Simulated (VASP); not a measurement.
# FeSb2 (Pnnm) in VASP: single point with LDA

Aim: the single point of FeSb2 with LDA.

Everything below comes from runs of VASP 6.6.1. Logs are shortened: lines on timing, memory, paths and dates and some standing lists are left out, and cuts for length are marked.

## (1) The cell of the first run

Symmetry: Pnnm, No. 58, orthorhombic system. Conventional cell: a = 5.823 Å, b = 6.523 Å, c = 3.194 Å, α = 90.00°, β = 90.00°, γ = 90.00°. Within 3.4 Å of Sb (site symmetry m) lie 3 Fe at 2.57 to 2.59 Å and 3 Sb at 2.88 to 3.19 Å. Fe (site symmetry 2/m) has 6 Sb at 2.57 to 2.59 Å and 2 Fe at 3.19 Å within 3.4 Å.

## (2) Single point, LDA

Input file INCAR:

```
SYSTEM = FeSb2
ALGO = Normal ; EDIFF = 1E-7
ENCUT = 520 ; GGA = CA
ISIF = 2 ; ISMEAR = 0
LASPH = .TRUE. ; LCHARG = .TRUE.
LELF = .TRUE. ; LREAL = .FALSE.
LVHAR = .TRUE. ; LWAVE = .FALSE.
NBANDS = 27 ; NELM = 60
PREC = Accurate ; SIGMA = 0.02
```

Input file KPOINTS:

```
k-points
0
G
  4 4 7
  0 0 0
```

Input file POSCAR:

```
FeSb2
1.0
    5.8230000000      0.0000000000      0.0000000000
    0.0000000000      6.5230000000      0.0000000000
    0.0000000000      0.0000000000      3.1940000000
Sb Fe
4 2
Direct
    0.3118000000      0.1437000000      0.5000000000
    0.6882000000      0.8563000000      0.5000000000
    0.8118000000      0.3563000000      0.0000000000
    0.1882000000      0.6437000000      0.0000000000
    0.5000000000      0.5000000000      0.5000000000
    0.0000000000      0.0000000000      0.0000000000
```

Potentials or basis: VASP PAW LDA potentials, release 64 (Sb, Fe).

Run with:

```
$ cat potpaw_LDA.64/Sb/POTCAR potpaw_LDA.64/Fe/POTCAR > POTCAR
$ mpirun -np 1 vasp_std > vasp.out
```

OUTCAR:

```text
SYSTEM = FeSb2
   EDIFF = 1E-7
   ENCUT = 520
   GGA = CA
   ISIF = 2
   ISMEAR = 0
   LASPH = .TRUE.
   LREAL = .FALSE.
   NELM = 60
   PREC = Accurate

 ion  position               nearest neighbor table
   1  0.312  0.144  0.500-   5 2.57   6 2.59   6 2.59   2 2.88   3 3.60   3 3.60   3 3.60   3 3.60
                             4 3.70   4 3.70   4 3.70   4 3.70
   2  0.688  0.856  0.500-   5 2.57   6 2.59   6 2.59   1 2.88   4 3.60   4 3.60   4 3.60   4 3.60
                             3 3.70   3 3.70   3 3.70   3 3.70
   3  0.812  0.356  0.000-   6 2.57   5 2.59   5 2.59   4 2.88   1 3.60   1 3.60   1 3.60   1 3.60
                             2 3.70   2 3.70   2 3.70   2 3.70
   4  0.188  0.644  0.000-   6 2.57   5 2.59   5 2.59   3 2.88   2 3.60   2 3.60   2 3.60   2 3.60
                             1 3.70   1 3.70   1 3.70   1 3.70
   5  0.500  0.500  0.500-   1 2.57   2 2.57   3 2.59   4 2.59   3 2.59   4 2.59
   6  0.000  0.000  0.000-   3 2.57   4 2.57   1 2.59   2 2.59   1 2.59   2 2.59

  LATTYP: Found a simple orthorhombic cell.
 ALAT       =     3.1940000000
 B/A-ratio  =     1.8231058234
 C/A-ratio  =     2.0422667502

  Lattice vectors:

 A1 = (   0.0000000000,   0.0000000000,   3.1940000000)
 A2 = (   5.8230000000,   0.0000000000,   0.0000000000)
 A3 = (   0.0000000000,   6.5230000000,   0.0000000000)

Analysis of symmetry for initial positions (statically):
=====================================================================
 Subroutine PRICEL returns:
 Original cell was already a primitive cell.

 Routine SETGRP: Setting up the symmetry group for a
 simple orthorhombic supercell.

 Subroutine GETGRP returns: Found  8 space group operations
 (whereof  4 operations were pure point group operations)
 out of a pool of  8 trial point group operations.

The static configuration has the point symmetry C_2h.
 The point group associated with its full space group is D_2h.

Analysis of symmetry for dynamics (positions and initial velocities):
=====================================================================
 Subroutine PRICEL returns:
 Original cell was already a primitive cell.

 Routine SETGRP: Setting up the symmetry group for a
 simple orthorhombic supercell.

 Subroutine GETGRP returns: Found  8 space group operations
 (whereof  4 operations were pure point group operations)
 out of a pool of  8 trial point group operations.

The dynamic configuration has the point symmetry C_2h.
[... 109 lines left out ...]
   LREAL  =      F    real-space projection
   EDIFFG = 0.1E-05   stopping-criterion for IOM
   NSW    =      0    number of steps for IOM
   IBRION =     -1    ionic relax: 0-MD 1-quasi-New 2-CG
   NFREE  =      0    steps in history (QN), initial steepest desc. (CG)
   ISIF   =      2    stress and relaxation
   ISYM   =      2    0-nonsym 1-usesym 2-fastsym
   POTIM  = 0.5000    time-step for ionic-motion
   TEBEG  =    0.0;   TEEND  =   0.0 temperature during run
   PSTRESS=    0.0 pullay stress
   NELECT =      36.0000    total number of electrons
   NUPDOWN=      -1.0000    fix difference up-down
   EMIN   =  10.00;   EMAX   =-10.00  energy-range for DOS
   EFERMI =   0.00;   METHOD = LEGACY
   ISMEAR =     0;   SIGMA  =   0.02  broadening in eV -4-tet -1-fermi 0-gaus
   EFERMI_NEDOS =   21; number of points for ismear=-14 and -15
   IALGO  =     38    algorithm
   IMIX   =      4    mixing-type and parameters
     AMIX     =   0.40;   BMIX     =  1.00
     AMIX_MAG =   1.60;   BMIX_MAG =  1.00
  volume/ion in A,a.u.               =      20.22       136.45
  Fermi-wavevector in a.u.,A,eV,Ry     =   1.091941  2.063470 16.222714  1.192336
  Thomas-Fermi vector in A             =   2.228197
   LORBIT       =      0    0 simple, 1 ext, 2 COOP (PROOUT), +10 PAW based schemes
   GGA     = CA    functional components
   LHFCALC =     F    Hartree Fock is set to
   AEXX    =    0.0000 exact exchange contribution
   IVDW    =     0    specifies the selected vdW correction
   LEPSILON=     F    determine dielectric tensor
   LRPA    =     F    only Hartree local field effects (RPA)
 non-spin polarized calculation
 Gauss-broadening in eV      SIGMA  =   0.02
  energy-cutoff  :      520.00
  volume of cell :      121.32
 maximum number of plane-waves:      3300
 NGX is ok and might be reduce to    48
   NGX = 21   NGY = 25   NGZ = 11

 number of electron      35.9999997 magnetization

 Free energy of the ion-electron system (eV)
  ---------------------------------------------------
  ext. energy  EPLUGINS =         0.00000000
  ---------------------------------------------------
  free energy    TOTEN  =       -38.46235075 eV

  energy without entropy =      -38.46166063  energy(sigma->0) =      -38.46200569

 E-fermi :   8.2390     XC(G=0): -11.1859

 val. band max:        8.2167311016   @ k =   0.0000   0.0000   0.2857
 cond. band min:       8.2424345022   @ k =   0.5000   0.5000   0.4286
 fundamental gap:      0.0257034006
 Fermi energy:         8.2389940162

 k-point     1 :       0.0000    0.0000    0.0000
  band No.  band energies     occupation
      1      -4.2993      2.00000
      2      -1.6750      2.00000
      3      -1.2666      2.00000
      4      -0.8382      2.00000
      5       2.4947      2.00000
      6       3.5626      2.00000
[... 709 lines left out ...]
     26      11.9769      0.00000
     27      13.9352      0.00000

 [... further k-points ...]

------------------------ aborting loop because EDIFF is reached ----------------------------------------

  FORCE on cell =-STRESS in cart. coord.  units (eV):
  Direction    XX          YY          ZZ          XY          YZ          ZX
  --------------------------------------------------------------------------------------
  -------------------------------------------------------------------------------------
  Total       -5.3547828     -5.4664589     -5.9381436     -0.0000000      0.0000000      0.0000000
  in kB      -70.7169235    -72.1917531    -78.4209682     -0.0000000      0.0000000      0.0000000
  external PRESSURE =     -73.7765483 kB  Pullay stress =       0.0000000 kB

 VOLUME and BASIS-vectors are now :
 -----------------------------------------------------------------------------
  energy-cutoff  :      520.00
  volume of cell :      121.32
      direct lattice vectors                 reciprocal lattice vectors
     5.823000000  0.000000000  0.000000000     0.171732784  0.000000000  0.000000000
     0.000000000  6.523000000  0.000000000     0.000000000  0.153303695  0.000000000
     0.000000000  0.000000000  3.194000000     0.000000000  0.000000000  0.313087038

 POSITION                                       TOTAL-FORCE (eV/Angst)
 -----------------------------------------------------------------------------------
      1.81561      0.93736      1.59700        -0.354620      0.182778     -0.000000
      4.00739      5.58564      1.59700         0.354620     -0.182778      0.000000
      4.72711      2.32414      0.00000        -0.354620     -0.182778     -0.000000
      1.09589      4.19886      0.00000         0.354620      0.182778      0.000000
      2.91150      3.26150      1.59700         0.000000      0.000000      0.000000
      0.00000      0.00000      0.00000         0.000000      0.000000      0.000000
 -----------------------------------------------------------------------------------
    total drift:                                0.000000     -0.000000     -0.000000

  FREE ENERGIE OF THE ION-ELECTRON SYSTEM (eV)
  ---------------------------------------------------
  free  energy   TOTEN  =       -38.4623507532 eV

  energy  without entropy=      -38.4616606300  energy(sigma->0) =      -38.46200569
```

OSZICAR:

```text
N       E                     dE             d eps       ncg     rms          rms(c)
DAV:   1     0.236205465599E+03    0.23621E+03   -0.13433E+04  1944   0.122E+03
DAV:   2    -0.210712463319E+02   -0.25728E+03   -0.24623E+03  1950   0.283E+02
DAV:   3    -0.400754931721E+02   -0.19004E+02   -0.17918E+02  2563   0.871E+01
DAV:   4    -0.408411423167E+02   -0.76565E+00   -0.75665E+00  2405   0.177E+01
DAV:   5    -0.408669476778E+02   -0.25805E-01   -0.25788E-01  2555   0.361E+00    0.161E+01
DAV:   6    -0.514243270600E+02   -0.10557E+02   -0.46104E+01  2584   0.107E+02    0.348E+01
DAV:   7    -0.385496430925E+02    0.12875E+02   -0.28522E+01  2493   0.975E+01    0.689E+00
DAV:   8    -0.385863988583E+02   -0.36756E-01   -0.25864E+00  2129   0.749E+00    0.368E+00
DAV:   9    -0.384673645164E+02    0.11903E+00   -0.30120E-01  2596   0.789E+00    0.123E+00
DAV:  10    -0.384671745587E+02    0.18996E-03   -0.12584E-02  2409   0.873E-01    0.972E-01
DAV:  11    -0.384625062811E+02    0.46683E-02   -0.75706E-03  2639   0.805E-01    0.235E-01
DAV:  12    -0.384623775978E+02    0.12868E-03   -0.44034E-04  2659   0.156E-01    0.152E-01
DAV:  13    -0.384623605478E+02    0.17050E-04   -0.46971E-05  2650   0.565E-02    0.839E-02
DAV:  14    -0.384623519493E+02    0.85985E-05   -0.16166E-05  3022   0.403E-02    0.237E-02
DAV:  15    -0.384623510155E+02    0.93382E-06   -0.26247E-06  2700   0.123E-02    0.104E-02
DAV:  16    -0.384623507638E+02    0.25162E-06   -0.38969E-07  1848   0.488E-03    0.239E-03
DAV:  17    -0.384623507532E+02    0.10642E-07   -0.93829E-08  1164   0.244E-03
   1 F= -.38462351E+02 E0= -.38462006E+02  d E =-.690123E-03
```

Run time: 71 s. Hardware: 1 thread of Intel Xeon Platinum 8488C (Sapphire Rapids), shared host; peak memory 0.25 GiB.

Results:

| Item | Value |
| --- | --- |
| Free energy | -38.4624 eV |
| Pressure | -7.4 GPa |
| Largest force | 0.399 eV/Å |
| Band gap on the k mesh | zero (band 18 reaches 8.24 eV, above the bottom of band 19 at 8.22 eV) |

Forces on the atoms (eV/Å):
```
Sb  -0.355  0.183  0.000
Sb   0.355 -0.183  0.000
Sb  -0.355 -0.183  0.000
Sb   0.355  0.183  0.000
Fe   0.000  0.000  0.000
Fe   0.000  0.000  0.000
```

Caveat: spin-orbit coupling is left out, which moves the levels of the heavy elements.
